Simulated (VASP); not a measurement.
# SrCd (Pm-3m) in VASP: further runs

Runs on SrCd. Level: PBEsol. Tasks: single point, relaxation of cell and atoms.

Everything below comes from runs of VASP 6.6.1. Logs are shortened: lines on timing, memory, paths and dates and some standing lists are left out, and cuts for length are marked.

### Step 1. The cell of the first run

Symmetry: Pm-3m, No. 221, cubic system. The conventional cell has a = 3.934 Å, b = 3.934 Å, c = 3.934 Å, α = 90.00°, β = 90.00°, γ = 90.00°. Within 4.5 Å of Sr (site symmetry m-3m) lie 8 Cd at 3.41 Å and 6 Sr at 3.93 Å. Cd (site symmetry m-3m) has 8 Sr at 3.41 Å and 6 Cd at 3.93 Å within 4.5 Å.

### Step 2. Single point, PBEsol

The input, INCAR:

```
PREC = Accurate ; ENCUT = 520
EDIFF = 1E-7 ; ISMEAR = -1
SIGMA = 0.1 ; LREAL = F
LASPH = T ; NELM = 100
ALGO = Normal ; ISIF = 2
LWAVE = F ; LCHARG = F
GGA = PS ; NBANDS = 18
```

The input, KPOINTS:

```
regular mesh
0
Gamma
  12 12 12
```

The input, POSCAR:

```
SrCd
1.0
    3.9343810214      0.0000000000      0.0000000000
    0.0000000000      3.9343810214      0.0000000000
    0.0000000000      0.0000000000      3.9343810214
Sr Cd
1 1
Direct
    0.5000000000      0.5000000000      0.5000000000
    0.0000000000      0.0000000000      0.0000000000
```

Potentials or basis: VASP PAW PBE potentials, release 64 (Sr_sv, Cd).

Command:

```sh
> cat potpaw_PBE.64/Sr_sv/POTCAR potpaw_PBE.64/Cd/POTCAR > POTCAR
> mpirun -np 1 vasp_std > vasp.out
```

OUTCAR:

```text
PREC = Accurate
   ENCUT = 520
   EDIFF = 1E-7
   ISMEAR = -1
   LREAL = F
   LASPH = T
   NELM = 100
   ISIF = 2
   GGA = PS

 ion  position               nearest neighbor table
   1  0.500  0.500  0.500-   2 3.41   2 3.41   2 3.41   2 3.41   2 3.41   2 3.41   2 3.41   2 3.41

   2  0.000  0.000  0.000-   1 3.41   1 3.41   1 3.41   1 3.41   1 3.41   1 3.41   1 3.41   1 3.41

  LATTYP: Found a simple cubic cell.
 ALAT       =     3.9343810214

  Lattice vectors:

 A1 = (   3.9343810214,   0.0000000000,   0.0000000000)
 A2 = (   0.0000000000,   3.9343810214,   0.0000000000)
 A3 = (   0.0000000000,   0.0000000000,   3.9343810214)

Analysis of symmetry for initial positions (statically):
=====================================================================
 Subroutine PRICEL returns:
 Original cell was already a primitive cell.

 Routine SETGRP: Setting up the symmetry group for a
 simple cubic supercell.

 Subroutine GETGRP returns: Found 48 space group operations
 (whereof 48 operations were pure point group operations)
 out of a pool of 48 trial point group operations.

The static configuration has the point symmetry O_h .

Analysis of symmetry for dynamics (positions and initial velocities):
=====================================================================
 Subroutine PRICEL returns:
 Original cell was already a primitive cell.

 Routine SETGRP: Setting up the symmetry group for a
 simple cubic supercell.

 Subroutine GETGRP returns: Found 48 space group operations
 (whereof 48 operations were pure point group operations)
 out of a pool of 48 trial point group operations.

The dynamic configuration has the point symmetry O_h .

 Subroutine INISYM returns: Found 48 space group operations
 (whereof 48 operations are pure point group operations),
 and found     1 'primitive' translations

----------------------------------------------------------------------------------------

                                     Primitive cell

  volume of cell :      60.9017

  direct lattice vectors                    reciprocal lattice vectors
     3.934381021  0.000000000  0.000000000     0.254169587  0.000000000  0.000000000
     0.000000000  3.934381021  0.000000000     0.000000000  0.254169587  0.000000000
     0.000000000  0.000000000  3.934381021     0.000000000  0.000000000  0.254169587

  length of vectors
     3.934381021  3.934381021  3.934381021     0.254169587  0.254169587  0.254169587

  position of ions in fractional coordinates (direct lattice)
     0.500000000  0.500000000  0.500000000
     0.000000000  0.000000000  0.000000000

  ion indices of the primitive-cell ions
   primitive index   ion index
                 1           1
                 2           2

----------------------------------------------------------------------------------------

 KPOINTS: regular mesh

Automatic generation of k-mesh.
 Grid dimensions read from file:
 generate k-points for:   12   12   12

 Generating k-lattice:

  Cartesian coordinates                     Fractional coordinates (reciprocal lattice)
     0.021180799  0.000000000  0.000000000     0.083333333  0.000000000  0.000000000
     0.000000000  0.021180799  0.000000000     0.000000000  0.083333333  0.000000000
     0.000000000  0.000000000  0.021180799     0.000000000  0.000000000  0.083333333

  Length of vectors
     0.021180799  0.021180799  0.021180799

  Shift w.r.t. Gamma in fractional coordinates (k-lattice)
     0.000000000  0.000000000  0.000000000

 Subroutine IBZKPT returns following result:
 ===========================================

 Found     84 irreducible k-points:

 Following reciprocal coordinates:
            Coordinates               Weight
  0.000000  0.000000  0.000000      1.000000
  0.083333  0.000000  0.000000      6.000000
  0.166667  0.000000  0.000000      6.000000
  0.250000  0.000000  0.000000      6.000000
  0.333333  0.000000  0.000000      6.000000
  0.416667  0.000000  0.000000      6.000000
[... 16 lines left out ...]
  0.333333  0.333333  0.000000     12.000000
  0.416667  0.333333  0.000000     24.000000
 [... further k-points ...]
   k-points           NKPTS =     84   k-points in BZ     NKDIM =     84   number of bands    NBANDS=     18
   number of dos      NEDOS =    301   number of ions     NIONS =      2
   total plane-waves  NPLWV =  27000
   dimension x,y,z NGX =    30 NGY =   30 NGZ =   30
   dimension x,y,z NGXF=    60 NGYF=   60 NGZF=   60
   ions per type =               1   1
   NGX,Y,Z   is equivalent  to a cutoff of  12.68, 12.68, 12.68 a.u.
   NGXF,Y,Z  is equivalent  to a cutoff of  25.35, 25.35, 25.35 a.u.
 SYSTEM =  unknown system
   PREC   = accura    normal or accurate (medium, high low for compatibility)
   ISTART =      0    job   : 0-new  1-cont  2-samecut
   ICHARG =      2    charge: 1-file 2-atom 10-const
   ISPIN  =      1    spin polarized calculation?
   LNONCOLLINEAR =      F non collinear calculations
[... 47 lines left out ...]
  ---------------------------------------------------
  free energy    TOTEN  =        -3.69210276 eV

  energy without entropy =       -3.64510939  energy(sigma->0) =       -3.66860607

 E-fermi :   2.3995     XC(G=0):  -9.5072

 val. band max:        2.3972585828   @ k =   0.3333   0.3333   0.2500
 cond. band min:       2.4145976016   @ k =   0.2500   0.0833   0.0833
 fundamental gap:      0.0173390188
 Fermi energy:         2.3994699450

 k-point     1 :       0.0000    0.0000    0.0000
  band No.  band energies     occupation
      1     -33.1682      2.00000
      2     -15.1263      2.00000
      3     -15.1263      2.00000
      4     -15.1263      2.00000
      5      -6.2894      2.00000
      6      -6.2894      2.00000
[... 10 lines left out ...]
     17       7.8316      0.00000
     18       7.8316      0.00000

 k-point     2 :       0.0833    0.0000    0.0000
  band No.  band energies     occupation
      1     -33.1672      2.00000
      2     -15.1460      2.00000
      3     -15.1249      2.00000
      4     -15.1249      2.00000
      5      -6.2871      2.00000
      6      -6.2759      2.00000
[... 10 lines left out ...]
     17       8.1677      0.00000
     18       8.1677      0.00000

 k-point     3 :       0.1667    0.0000    0.0000
  band No.  band energies     occupation
      1     -33.1643      2.00000
      2     -15.1991      2.00000
      3     -15.1212      2.00000
      4     -15.1212      2.00000
      5      -6.2810      2.00000
      6      -6.2391      2.00000
[... 10 lines left out ...]
     17       8.8177      0.00000
     18       8.8177      0.00000

 k-point     4 :       0.2500    0.0000    0.0000
  band No.  band energies     occupation
      1     -33.1604      2.00000
      2     -15.2704      2.00000
      3     -15.1161      2.00000
      4     -15.1161      2.00000
      5      -6.2725      2.00000
      6      -6.1890      2.00000
[... 10 lines left out ...]
     17       9.5652      0.00000
     18       9.5652      0.00000

 k-point     5 :       0.3333    0.0000    0.0000
  band No.  band energies     occupation
      1     -33.1565      2.00000
      2     -15.3403      2.00000
      3     -15.1109      2.00000
      4     -15.1109      2.00000
      5      -6.2641      2.00000
      6      -6.1392      2.00000
[... 10 lines left out ...]
     17      10.2883      0.00000
     18      10.3798      0.00000

 k-point     6 :       0.4167    0.0000    0.0000
  band No.  band energies     occupation
      1     -33.1537      2.00000
      2     -15.3905      2.00000
      3     -15.1072      2.00000
      4     -15.1072      2.00000
      5      -6.2579      2.00000
      6      -6.1420      2.00000
[... 307 lines left out ...]
 k-point    21 :       0.4167    0.2500    0.0000
  band No.  band energies     occupation
      1     -33.1463      2.00000
      2     -15.3658      2.00000
      3     -15.2358      2.00000
      4     -15.0928      2.00000
      5      -6.2146      2.00000
      6      -6.2117      2.00000
[... 10 lines left out ...]
     17       8.8671      0.00000
     18      10.2505      0.00000

 k-point    22 :       0.5000    0.2500    0.0000
  band No.  band energies     occupation
      1     -33.1452      2.00000
      2     -15.3829      2.00000
      3     -15.2334      2.00000
      4     -15.0911      2.00000
      5      -6.2200      2.00000
      6      -6.2102      2.00000
[... 10 lines left out ...]
     17       9.5173      0.00000
     18       9.6503      0.00000

 k-point    23 :       0.3333    0.3333    0.0000
  band No.  band energies     occupation
      1     -33.1453      2.00000
      2     -15.3131      2.00000
      3     -15.3007      2.00000
      4     -15.0905      2.00000
      5      -6.2280      2.00000
      6      -6.2056      2.00000
[... 10 lines left out ...]
     17       8.4298      0.00000
     18      10.2773      0.00000

 k-point    24 :       0.4167    0.3333    0.0000
  band No.  band energies     occupation
      1     -33.1425      2.00000
      2     -15.3534      2.00000
      3     -15.2985      2.00000
      4     -15.0855      2.00000
      5      -6.2483      2.00000
      6      -6.2004      2.00000
[... 10 lines left out ...]
     17       8.7974      0.00000
     18       9.8026      0.00000

 [... further k-points ...]
[... 5 lines left out ...]
  --------------------------------------------------------------------------------------
  -------------------------------------------------------------------------------------
  Total        0.4200128      0.4200128      0.4200128     -0.0000000      0.0000000     -0.0000000
  in kB       11.0495302     11.0495302     11.0495302     -0.0000000      0.0000000     -0.0000000
  external PRESSURE =      11.0495302 kB  Pullay stress =       0.0000000 kB

 VOLUME and BASIS-vectors are now :
 -----------------------------------------------------------------------------
  energy-cutoff  :      520.00
  volume of cell :       60.90
      direct lattice vectors                 reciprocal lattice vectors
     3.934381021  0.000000000  0.000000000     0.254169587  0.000000000  0.000000000
     0.000000000  3.934381021  0.000000000     0.000000000  0.254169587  0.000000000
     0.000000000  0.000000000  3.934381021     0.000000000  0.000000000  0.254169587

 POSITION                                       TOTAL-FORCE (eV/Angst)
 -----------------------------------------------------------------------------------
      1.96719      1.96719      1.96719         0.000000      0.000000      0.000000
      0.00000      0.00000      0.00000         0.000000      0.000000      0.000000
 -----------------------------------------------------------------------------------
    total drift:                                0.000000      0.000000     -0.000000

  FREE ENERGIE OF THE ION-ELECTRON SYSTEM (eV)
  ---------------------------------------------------
  free  energy   TOTEN  =        -3.6921027597 eV

  energy  without entropy=       -3.6451093884  energy(sigma->0) =       -3.66860607
```

Wall time 37 s (1 thread of AMD EPYC 9R45 (Zen 5), shared host); peak memory 0.21 GiB.

Results:

| Item | Value |
| --- | --- |
| Free energy | -3.6921 eV |
| Pressure | 1.1 GPa |
| Band gap on the k mesh | zero (bands 11 and 12 overlap by 2.22 eV) |

Caveat: the PAW data sets were made with another functional, which shifts forces and pressure a little.

### Step 3. Single point, PBEsol

This run uses another cell than the first one, of 31.50 Å³/atom.

The input, INCAR:

```
PREC = Accurate ; ENCUT = 520
EDIFF = 1E-6 ; ISMEAR = -1
SIGMA = 0.1 ; LREAL = False
LASPH = True ; NELM = 60
ALGO = Normal ; ISIF = 2
LWAVE = False ; LCHARG = True
GGA = PS ; LELF = True
LVHAR = True ; NBANDS = 18
```

The input, KPOINTS:

```
Automatic mesh
0
Gamma
  12 12 12
```

The input, POSCAR:

```
SrCd
1.0
    3.9789178700      0.0000000000      0.0000000000
    0.0000000000      3.9789178700      0.0000000000
    0.0000000000      0.0000000000      3.9789178700
Sr Cd
1 1
Direct
    0.5000000000      0.5000000000      0.5000000000
    0.0000000000      0.0000000000      0.0000000000
```

Potentials or basis: VASP PAW PBE potentials, release 64 (Sr_sv, Cd).

Command:

```sh
> cat potpaw_PBE.64/Sr_sv/POTCAR potpaw_PBE.64/Cd/POTCAR > POTCAR
> mpirun -np 1 vasp_std > vasp.out
```

Run time: 34 s. Hardware: 1 thread of AMD EPYC 9R45 (Zen 5), shared host; peak memory 0.21 GiB.

Results (log left out):

* Free energy: -3.6997 eV
* Pressure: 0.1 GPa
* Band gap on the k mesh: zero (bands 11 and 12 overlap by 2.16 eV)

Levels at points of the mesh, in eV from the Fermi level:
```csv
k point,band 9,band 10,band 11,band 12,band 13,band 14
"(0.00, 0.00, 0.00)",-8.48,-5.89,1.33,1.33,4.08,4.08
"(0.50, 0.00, 0.00)",-8.46,-3.61,-2.47,1.73,2.26,2.26
"(0.50, 0.50, 0.00)",-8.34,-3.17,-0.01,-0.01,1.12,3.91
"(0.50, 0.50, 0.50)",-8.34,-0.83,-0.83,-0.83,-0.73,4.71
```

Caveat: the PAW data sets were made with another functional, which shifts forces and pressure a little.

### Step 4. Relaxation of cell and atoms, PBEsol, target pressure 1 GPa, at which the enthalpy is minimised

This run uses another cell than the first one, of 31.50 Å³/atom.

The input, INCAR:

```
PREC = Accurate
ENCUT = 600
EDIFF = 1E-6
ISMEAR = -1
SIGMA = 0.1
LREAL = F
LASPH = T
NELM = 80
ALGO = Normal
ISIF = 3
LWAVE = F
LCHARG = F
GGA = PS
IBRION = 2
NSW = 100
EDIFFG = -0.002
PSTRESS = 10.0
```

KPOINTS is that of step 3.

POSCAR is that of step 3.

Command:

```sh
> cat potpaw_PBE.64/Sr_sv/POTCAR potpaw_PBE.64/Cd/POTCAR > POTCAR
> mpirun -np 1 vasp_std > vasp.out
```

Run time: 73 s. Hardware: 1 thread of AMD EPYC 9R45 (Zen 5), shared host; peak memory 0.24 GiB.

The run converged. Its results:

* Free energy: -3.6934 eV
* Relaxed volume: 30.52 Å³/atom
* Relaxed cell: a = 3.937 Å, b = 3.937 Å, c = 3.937 Å, α = 90.00°, β = 90.00°, γ = 90.00°
* Space group after relaxing (to 0.1 Å): Pm-3m (No. 221)
* Energy change on relaxing (the run minimises the enthalpy): +3.1 meV/atom
* Ionic steps: 3
* Pressure after relaxing: 1.0 GPa
* Band gap on the k mesh: zero (bands 11 and 12 overlap by 2.22 eV)

Step by step:
```csv
step,energy change (eV),largest force (eV/Å),pressure (GPa),volume (Å³)
1,0.0000,0.0000,0.05,62.99
2,0.0046,0.0000,0.86,61.30
3,0.0061,0.0000,0.99,61.05
```

Final structure:
```cif
data_structure
_symmetry_space_group_name_H-M 'P 1'
_symmetry_Int_Tables_number 1
_cell_length_a 3.9375
_cell_length_b 3.9375
_cell_length_c 3.9375
_cell_angle_alpha 90.000
_cell_angle_beta 90.000
_cell_angle_gamma 90.000
_cell_volume 61.05
loop_
_atom_site_label
_atom_site_type_symbol
_atom_site_fract_x
_atom_site_fract_y
_atom_site_fract_z
_atom_site_occupancy
Sr1 Sr 0.50000 0.50000 0.50000 1
Cd1 Cd 0.00000 0.00000 0.00000 1
```

Levels at points of the mesh, in eV from the Fermi level:
| k point | band 7 | band 8 | band 9 | band 10 | band 11 | band 12 | band 13 | band 14 | band 15 |
| --- | --- | --- | --- | --- | --- | --- | --- | --- | --- |
| (0.00, 0.00, 0.00) | -8.51 | -8.51 | -8.51 | -5.99 | 1.32 | 1.32 | 4.19 | 4.19 | 4.19 |
| (0.50, 0.00, 0.00) | -8.54 | -8.50 | -8.49 | -3.62 | -2.52 | 1.72 | 2.28 | 2.28 | 5.47 |
| (0.50, 0.50, 0.00) | -8.58 | -8.58 | -8.36 | -3.21 | 0.02 | 0.02 | 1.17 | 3.98 | 3.98 |
| (0.50, 0.50, 0.50) | -8.59 | -8.36 | -8.36 | -0.89 | -0.89 | -0.89 | -0.66 | 4.89 | 4.89 |

Caveat: the cell is relaxed towards a set pressure, so the run minimises the enthalpy, not the energy; the PAW data sets were made with another functional, which shifts forces and pressure a little.

### Step 5. Relaxation of cell and atoms, PBEsol, target pressure 2 GPa, at which the enthalpy is minimised

This run uses another cell than the first one, of 31.50 Å³/atom.

The input, INCAR:

```
  PREC = Accurate
  ENCUT = 600
  EDIFF = 1E-7
  ISMEAR = -1
  SIGMA = 0.1
  LREAL = False
  LASPH = True
  NELM = 100
  ALGO = Normal
  ISIF = 3
  LWAVE = False
  LCHARG = False
  GGA = PS
  IBRION = 2
  NSW = 100
  EDIFFG = -0.002
  PSTRESS = 20.0
```

KPOINTS is that of step 4.

POSCAR is that of step 4.

Command:

```sh
> cat potpaw_PBE.64/Sr_sv/POTCAR potpaw_PBE.64/Cd/POTCAR > POTCAR
> mpirun -np 1 vasp_std > vasp.out
```

It took 77 s on 1 thread of AMD EPYC 9R45 (Zen 5), shared host; peak memory 0.24 GiB.

Results (log left out):

- Free energy: -3.6771 eV
- Relaxed volume: 29.64 Å³/atom
- Relaxed cell: a = 3.899 Å, b = 3.899 Å, c = 3.899 Å, α = 90.00°, β = 90.00°, γ = 90.00°
- Space group after relaxing (to 0.1 Å): Pm-3m (No. 221)
- Energy change on relaxing (the run minimises the enthalpy): +11.2 meV/atom
- Ionic steps: 3
- Pressure after relaxing: 2.0 GPa
- Band gap on the k mesh: zero (bands 11 and 12 overlap by 2.28 eV)

The path:
```csv
step,energy change (eV),largest force (eV/Å),pressure (GPa),volume (Å³)
1,0.0000,0.0000,0.05,62.99
2,0.0191,0.0000,1.83,59.56
3,0.0224,0.0000,1.99,59.28
```

Final structure:
```yaml
crystal:
  lattice:
    - [3.89923, 0.00000, 0.00000]
    - [0.00000, 3.89923, 0.00000]
    - [0.00000, 0.00000, 3.89923]
  atoms:
    - { symbol: Sr, position: [0.50000, 0.50000, 0.50000] }
    - { symbol: Cd, position: [0.00000, 0.00000, 0.00000] }
```

Levels at points of the mesh, in eV from the Fermi level:
| k point | band 8 | band 9 | band 10 | band 11 | band 12 | band 13 | band 14 | band 15 |
| --- | --- | --- | --- | --- | --- | --- | --- | --- |
| (0.00, 0.00, 0.00) | -8.54 | -8.54 | -6.08 | 1.32 | 1.32 | 4.30 | 4.30 | 4.30 |
| (0.50, 0.00, 0.00) | -8.52 | -8.52 | -3.62 | -2.56 | 1.70 | 2.30 | 2.30 | 5.57 |
| (0.50, 0.50, 0.00) | -8.62 | -8.39 | -3.26 | 0.05 | 0.05 | 1.21 | 4.05 | 4.05 |
| (0.50, 0.50, 0.50) | -8.38 | -8.38 | -0.96 | -0.96 | -0.96 | -0.59 | 5.06 | 5.06 |

Caveat: the cell is relaxed towards a set pressure, so the run minimises the enthalpy, not the energy; the PAW data sets were made with another functional, which shifts forces and pressure a little.

### Step 6. Summary

| task | cell | cutoff (eV) | gap on the mesh (eV) | pressure (GPa) |
| --- | --- | --- | --- | --- |
| single point | a = 3.934 Å, 2 atoms | 520 | none | 1.1 |
| single point | a = 3.979 Å, 2 atoms | 520 | none | 0.1 |
| relaxation of cell and atoms | relaxed to 1 GPa from a = 3.979 Å, 2 atoms | 600 | none | 1.0 |
| relaxation of cell and atoms | relaxed to 2 GPa from a = 3.979 Å, 2 atoms | 600 | none | 2.0 |

Alike in all rows: level PBEsol; potentials or basis VASP PAW PBE potentials, release 64 (Sr_sv, Cd); no spin polarisation; k mesh 12 × 12 × 12; smearing fermi-dirac 0.1 eV.

Caveats: the PAW data sets were made with another functional, which shifts forces and pressure a little; the cell is relaxed towards a set pressure, so the run minimises the enthalpy, not the energy (at least some runs).

Absolute energies hang on the potentials; compare differences alone.
